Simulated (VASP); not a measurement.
Ca3PbO:

```
Pb Ca O
1.0
     4.84700    0.00000    0.00000
     0.00000    4.84700    0.00000
     0.00000    0.00000    4.84700
Pb Ca O
1 3 1
Cartesian
  0.0000 0.0000 0.0000
  2.4235 2.4235 0.0000
  2.4235 0.0000 2.4235
  0.0000 2.4235 2.4235
  2.4235 2.4235 2.4235
```

| Property | Result |
| --- | --- |
| Program | VASP 6.6.1 |
| Task | relaxation of cell and atoms |
| Functional | vdW-DF-cx |
| Potentials or basis | VASP PAW PBE potentials, release 64 (Pb_d, Ca_sv, O) |
| Cutoff | 600 eV |
| k mesh | 6 × 6 × 6 |
| Occupations | fermi-dirac, width 0.05 eV |
| Spin | no spin polarisation |

At the start: pressure -1.3 GPa; volume 22.77 Å³/atom.

Task: Where does the relaxation end?

Result: Over 3 steps the energy falls by 2.2 meV/atom and the volume is 22.24 Å³/atom (-2.3 %); space group Pm-3m (No. 221, to 0.05 Å).

The path:
| step | energy change (eV) | largest force (eV/Å) | pressure (GPa) | volume (Å³) |
| --- | --- | --- | --- | --- |
| 1 | 0.0000 | 0.0000 | -1.27 | 113.87 |
| 2 | -0.0108 | 0.0000 | 0.15 | 110.91 |
| 3 | -0.0109 | 0.0000 | 0.01 | 111.20 |

Final structure:
```
CELL_PARAMETERS angstrom
4.80877 0.00000 0.00000
0.00000 4.80877 0.00000
0.00000 0.00000 4.80877
ATOMIC_POSITIONS crystal
Pb 0.00000 0.00000 0.00000
Ca 0.50000 0.50000 0.00000
Ca 0.50000 0.00000 0.50000
Ca 0.00000 0.50000 0.50000
O 0.50000 0.50000 0.50000
```

Caveat: the PAW data sets were made with another functional, which shifts forces and pressure a little.

Time and hardware: the vdW-DF-cx cell relaxation behind this (5 atoms in its input) took 3.7 min (wall time) on one MPI rank of Intel Xeon 6975P-C (Granite Rapids). Launch command: `mpirun -np 1 vasp_std > vasp.out`. The host was shared with other jobs.
